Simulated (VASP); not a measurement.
# SiO2 in VASP: single point with HSE06

Aim: the single point of SiO2 with HSE06.

All numbers are computed with VASP 6.6.1; they aren't measurements. Logs are shortened: lines on timing, memory, paths and dates and some standing lists are left out, and cuts for length are marked.

## (1) The cell of the first run

The cell holds a slab with vacuum, 3 atoms: a = 2.698 Å, b = 2.698 Å, c = 16.830 Å, α = 90.00°, β = 90.00°, γ = 60.00°.

## (2) Single point, HSE06

Input file POSCAR:

```
SiO2
1.0
    2.6982248279      0.0000000000      0.0000000000
    1.3491124140      2.3367312461      0.0000000000
    0.0000000000      0.0000000000     16.8300000000
Si O
1 2
Direct
    0.3333333333      0.3333333333      0.5000000000
    0.0000000000      0.0000000000      0.4455822578
    0.6666666667      0.6666666667      0.5544177422
```

Input file INCAR.step1:

```
SYSTEM = SiO2
PREC = Accurate
ENCUT = 520
EDIFF = 1E-5
ISMEAR = 0
SIGMA = 0.01
LREAL = .FALSE.
LASPH = .TRUE.
NELM = 60
ALGO = Normal
ISIF = 2
LWAVE = .TRUE.
NBANDS = 15
GGA = PE
LUSENCCL = .FALSE.
```

Input file INCAR.step2:

```
SYSTEM = SiO2
PREC = Accurate
ENCUT = 520
EDIFF = 1E-6
ISMEAR = 0
SIGMA = 0.01
LREAL = .FALSE.
LASPH = .TRUE.
NELM = 60
ALGO = Normal
ISIF = 2
LWAVE = .FALSE.
LCHARG = .TRUE.
GGA = PE
LHFCALC = .TRUE.
HFSCREEN = 0.2079
PRECFOCK = Normal
LELF = .TRUE.
LVHAR = .TRUE.
NBANDS = 15
ISTART = 1
LUSENCCL = .FALSE.
```

Input file KPOINTS:

```
Automatic mesh
0
G
  6 6 1
  0 0 0
```

Potentials or basis: VASP PAW PBE potentials, release 64 (Si, O).

Started as:

```
cat potpaw_PBE.64/Si/POTCAR potpaw_PBE.64/O/POTCAR > POTCAR
cp INCAR.step1 INCAR
mpirun -np 1 vasp_std > vasp.out
cp INCAR.step2 INCAR
mpirun -np 1 vasp_std > vasp.out
```

OUTCAR:

```text
SYSTEM = SiO2
   PREC = Accurate
   ENCUT = 520
   EDIFF = 1E-6
   ISMEAR = 0
   LREAL = .FALSE.
   LASPH = .TRUE.
   NELM = 60
   ISIF = 2
   GGA = PE
   LHFCALC = .TRUE.
   HFSCREEN = 0.2079
   PRECFOCK = Normal
   ISTART = 1

 ion  position               nearest neighbor table
   1  0.333  0.333  0.500-   3 1.81   3 1.81   2 1.81   2 1.81   2 1.81   3 1.81
   2  0.000  0.000  0.446-   1 1.81   1 1.81   1 1.81
   3  0.667  0.667  0.554-   1 1.81   1 1.81   1 1.81

  LATTYP: Found a hexagonal cell.
 ALAT       =     2.6982248279
 C/A-ratio  =     6.2374342663

  Lattice vectors:

 A1 = (  -1.3491124140,  -2.3367312461,   0.0000000000)
 A2 = (   2.6982248279,   0.0000000000,   0.0000000000)
 A3 = (   0.0000000000,   0.0000000000,  16.8300000000)

Analysis of symmetry for initial positions (statically):
=====================================================================
 Subroutine PRICEL returns:
 Original cell was already a primitive cell.

 Routine SETGRP: Setting up the symmetry group for a
 hexagonal supercell.

 Subroutine GETGRP returns: Found 12 space group operations
 (whereof  6 operations were pure point group operations)
 out of a pool of 24 trial point group operations.

The static configuration has the point symmetry C_3v.
 The point group associated with its full space group is D_3d.

Analysis of symmetry for dynamics (positions and initial velocities):
=====================================================================
 Subroutine PRICEL returns:
 Original cell was already a primitive cell.

 Routine SETGRP: Setting up the symmetry group for a
 hexagonal supercell.

 Subroutine GETGRP returns: Found 12 space group operations
 (whereof  6 operations were pure point group operations)
 out of a pool of 24 trial point group operations.

The dynamic configuration has the point symmetry C_3v.
 The point group associated with its full space group is D_3d.

 Subroutine INISYM returns: Found 12 space group operations
 (whereof  6 operations are pure point group operations),
 and found     1 'primitive' translations

----------------------------------------------------------------------------------------

                                     Primitive cell

  volume of cell :     106.1136

  direct lattice vectors                    reciprocal lattice vectors
     2.698224828  0.000000000  0.000000000     0.370614038 -0.213974115  0.000000000
[... 88 lines left out ...]
   IMIX   =      1    mixing-type and parameters
     AMIX     =   0.40;   BMIX     =  1.00
     AMIX_MAG =   1.60;   BMIX_MAG =  1.00
  volume/ion in A,a.u.               =      35.37       238.70
  Fermi-wavevector in a.u.,A,eV,Ry     =   0.871347  1.646607 10.330164  0.759246
  Thomas-Fermi vector in A             =   1.990442
   LORBIT       =      0    0 simple, 1 ext, 2 COOP (PROOUT), +10 PAW based schemes
   GGA     = PE    functional components
   LHFCALC =     T    Hartree Fock is set to
   PRECFOCK=normal    Normal, Fast or Accurate (Low or Medium for compatibility)
   ENCUT4O =  -1.0   cutoff for four orbital integrals eV
   NKREDX  =     1    reduce k-point grid by
   NKREDY  =     1    reduce k-point grid by
   NKREDZ  =     1    reduce k-point grid by
   AEXX    =    0.2500 exact exchange contribution
   HFSCREEN=    0.2079 screening length (either q_TF or 0.3 A-1)
   HFSCREENC=   0.2079 screening length for correlation (either q_TF or 0.3 A-1)
   ENCUTFOCK=  -1.0 apply spherical cutoff to Coloumb kernel
   IVDW    =     0    specifies the selected vdW correction
   LEPSILON=     F    determine dielectric tensor
   LRPA    =     F    only Hartree local field effects (RPA)
 non-spin polarized calculation
 Gauss-broadening in eV      SIGMA  =   0.01
  energy-cutoff  :      520.00
  volume of cell :      106.11
 maximum number of plane-waves:      2907
  NGX = 16; NGY = 16; NGZ =100

 number of electron      16.0000004 magnetization

 Free energy of the ion-electron system (eV)
  ---------------------------------------------------
  ext. energy  EPLUGINS =         0.00000000
  ---------------------------------------------------
  free energy    TOTEN  =       -28.12737711 eV

  energy without entropy =      -28.12737711  energy(sigma->0) =      -28.12737711

 E-fermi :  -6.7572     XC(G=0):  -2.9235

 val. band max:       -6.8878569223   @ k =   0.3333   0.1667   0.0000
 cond. band min:       1.6433123650   @ k =   0.0000   0.0000   0.0000
 fundamental gap:      8.5311692873
 Fermi energy:        -6.7571603910

 k-point     1 :       0.0000    0.0000    0.0000
  band No.  band energies     occupation
      1     -29.5183      2.00000
      2     -25.6190      2.00000
      3     -11.7206      2.00000
      4      -8.7987      2.00000
      5      -8.7987      2.00000
      6      -7.6691      2.00000
      7      -7.6691      2.00000
      8      -7.4598      2.00000
      9       1.6433      0.00000
     10       3.2379      0.00000
     11       3.2977      0.00000
     12       3.6646      0.00000
     13       4.4187      0.00000
     14       5.4061      0.00000
[... 95 lines left out ...]
      2     -25.7869      2.00000
      3     -14.9405      2.00000
      4     -12.6794      2.00000
      5     -12.6794      2.00000
      6     -10.9205      2.00000
      7      -7.5246      2.00000
      8      -7.5246      2.00000
      9       6.0240      0.00000
     10       9.3274      0.00000
     11       9.3685      0.00000
     12       9.4845      0.00000
     13       9.4845      0.00000
     14      10.6307      0.00000
     15      10.6307      0.00000

------------------------ aborting loop because EDIFF is reached ----------------------------------------

  FORCE on cell =-STRESS in cart. coord.  units (eV):
  Direction    XX          YY          ZZ          XY          YZ          ZX
  --------------------------------------------------------------------------------------
  -------------------------------------------------------------------------------------
  Total       -1.7509566     -1.7509566     -1.3782782     -0.0000000     -0.0000000      0.0000000
  in kB      -26.4371690    -26.4371690    -20.8102094     -0.0000000     -0.0000000      0.0000000
  external PRESSURE =     -24.5615158 kB  Pullay stress =       0.0000000 kB

 VOLUME and BASIS-vectors are now :
 -----------------------------------------------------------------------------
  energy-cutoff  :      520.00
  volume of cell :      106.11
      direct lattice vectors                 reciprocal lattice vectors
     2.698224828  0.000000000  0.000000000     0.370614038 -0.213974115  0.000000000
     1.349112414  2.336731246  0.000000000     0.000000000  0.427948230  0.000000000
     0.000000000  0.000000000 16.830000000     0.000000000  0.000000000  0.059417706

 POSITION                                       TOTAL-FORCE (eV/Angst)
 -----------------------------------------------------------------------------------
      1.34911      0.77891      8.41500         0.000000      0.000000      0.000000
      0.00000      0.00000      7.49915        -0.000000      0.000000      0.728010
      2.69822      1.55782      9.33085         0.000000      0.000000     -0.728010
 -----------------------------------------------------------------------------------
    total drift:                                0.000001     -0.000000     -0.000060

  FREE ENERGIE OF THE ION-ELECTRON SYSTEM (eV)
  ---------------------------------------------------
  free  energy   TOTEN  =       -28.1273771127 eV

  energy  without entropy=      -28.1273771127  energy(sigma->0) =      -28.12737711
```

OUTCAR.step1:

```text
SYSTEM = SiO2
   PREC = Accurate
   ENCUT = 520
   EDIFF = 1E-5
   ISMEAR = 0
   LREAL = .FALSE.
   LASPH = .TRUE.
   NELM = 60
[... 332 lines left out ...]
      1.34911      0.77891      8.41500         0.000000     -0.000000      0.000000
      0.00000      0.00000      7.49915        -0.000000     -0.000000     -0.009235
      2.69822      1.55782      9.33085         0.000000      0.000000      0.009235
 -----------------------------------------------------------------------------------
    total drift:                                0.000000      0.000000     -0.000104

  FREE ENERGIE OF THE ION-ELECTRON SYSTEM (eV)
  ---------------------------------------------------
  free  energy   TOTEN  =       -22.7635165058 eV

  energy  without entropy=      -22.7635165058  energy(sigma->0) =      -22.76351651
```

Run time: 4.5 min. Hardware: 1 × NVIDIA H100 80GB with 1 thread of Intel Xeon Platinum 8481C at 2.70GHz (Sapphire Rapids), shared host; peak memory 1.2 GiB.

What came out:

* Free energy: -28.1274 eV
* Largest force: 0.728 eV/Å
* Band gap on the k mesh: 8.53 eV, indirect (least direct gap 9.10 eV)

Forces in eV/Å, atoms in the order of the input:
```
Si   0.000  0.000  0.000
O    0.000  0.000  0.728
O    0.000  0.000 -0.728
```

Caveat: the k points lie up to 0.45 Å⁻¹ apart; the PAW data sets were made with another functional, which shifts forces and pressure a little.
